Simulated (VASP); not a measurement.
# GdPd3: energy above the fitted minimum against volume, fitted and tested on a withheld row

The database entry behind the starting cell differs from later determinations by our own check (about 0.3 % short), so it need not match the best structure at ambient conditions.

System: GdPd3, 2 Gd and 6 Pd in the cell, space group Pm-3m. From the study “GdPd3: structure and properties in VASP”.

Method: Birch-Murnaghan fit, LDA, DFT+U (Gd f 5 eV); plane waves and PAW (VASP 6.6.1). Of 4 collinear starts at LDA + U, the lowest ends antiferromagnetic, q = (1/2, 1/2, 1/2); experiment finds antiferromagnetic order below 6.5 K (arxiv:1611.01672), whose pattern may be longer, canted or incommensurate, which these cells can't show. Spin-orbit coupling is left out, and with elements this heavy it would split and shift bands near the Fermi level. The k-sampling is coarse for a metal, so the Fermi level, moments, pressures and the shape of the cell carry errors. Only a few collinear orders were tried, on the cell as listed. Modes at Γ alone can't show that the crystal is stable at other wave vectors.

The table, with one value held back:

```
volume (Å³/atom)  energy above the fitted minimum (eV/atom)
          15.514                                    0.03461
          15.844                                    0.01499
          16.174                                    0.00377
          16.505                                   -0.00001
          16.835                                    0.00288
          17.165                                    0.01160
          17.495                                          ?
```

Q: Choose a law, fit it, and give the withheld energy above the fitted minimum (volume = 17.495 Å³/atom).

**Law.** Energy against volume follows the Birch–Murnaghan form, which is a polynomial in the Eulerian strain: third order, a cubic in t = (V/16.505)^(−2/3) − 1. In symbols, E = c0 + c1 t + c2 t² + c3 t³, with energy above the fitted minimum in eV/atom.

**Fit.** Least squares on 6 rows gives c0 = 1.5197e-6, c1 = 0.0229779, c2 = 18.5551 and c3 = 9.15018.

```
volume (Å³/atom)          t  computed       fit  computed − fit
          15.514   0.042144   0.03461  0.034611       -0.000001
          15.844   0.027623   0.01499  0.014987        0.000003
          16.174   0.013597   0.00377  0.003767        0.000003
          16.505          0  -0.00001  0.000002       -0.000012
          16.835  -0.013111   0.00288  0.002869        0.000011
          17.165  -0.025801   0.01160  0.011603       -0.000003
```

The slope vanishes at t = -6.20e-4, so the minimum lies at V = 16.505 × (1 + t)^(−3/2) = 16.52 Å³/atom. There B = V d²E/dV² = (4/9)(1 + t)² (d²E/dt²) / V = 160 GPa.

**Prediction.** At volume = 17.495 Å³/atom, t = -0.03809, so the law predicts 0.025541 eV/atom. The computed value is 0.02553 eV/atom, 0.000011 below the prediction. The row lies beyond the fitted rows, so this is an extrapolation. The miss is 1.7 times the rms residual of the fit, 0.000007.

Wall times in the study that this comes from, which may hold more runs than are used here (VASP, LDA+U, spin-polarised, GdPd3, cutoff 450 eV), all on 8 MPI ranks of Intel Xeon Platinum 8259CL at 2.50GHz (Skylake/Cascade Lake), shared host:

| run | atoms | k-mesh | runs | wall time |
| --- | --- | --- | --- | --- |
| SCF | 4 | 6×6×6 | 1 | 26 s |
| SCF | 8 | 6×6×3 | 1 | 1.9 min |
| SCF | 8 | 6×6×6 | 2 | 87 s to 2.5 min each |
| cell relaxation | 8 | 5×5×5 | 2 | 80 s to 5.7 min each |
| SCF | 8 | 5×5×5 | 8 | 58 to 85 s each |
| SCF and bands | 8 | 5×5×5 | 1 | 9.2 min |
| SCF and DOS | 8 | 7×7×7 | 1 | 2.1 min |
| finite displacements | 8 | 8×8×8 | 1 | 22 min |

[Lines on the potential files, build, host, timing and source positions are cut from VASP's logs without a mark.]

[Logs are printed without paths, hosts, clocks, repeated set-up lines and the standing remarks that a program may print on its own settings, such as how far it seeks lower states.]

[Hosts, paths, dates, database ids (printed as entryN), source tags and the programs' standing remarks are cut or masked in the printed files.]

[A measured line is paired with the nearest computed mode of its activity, which favours agreement.]

[In band tables of VASP the shares of atoms and orbitals are scaled to a sum of 1 inside the atoms' spheres.]
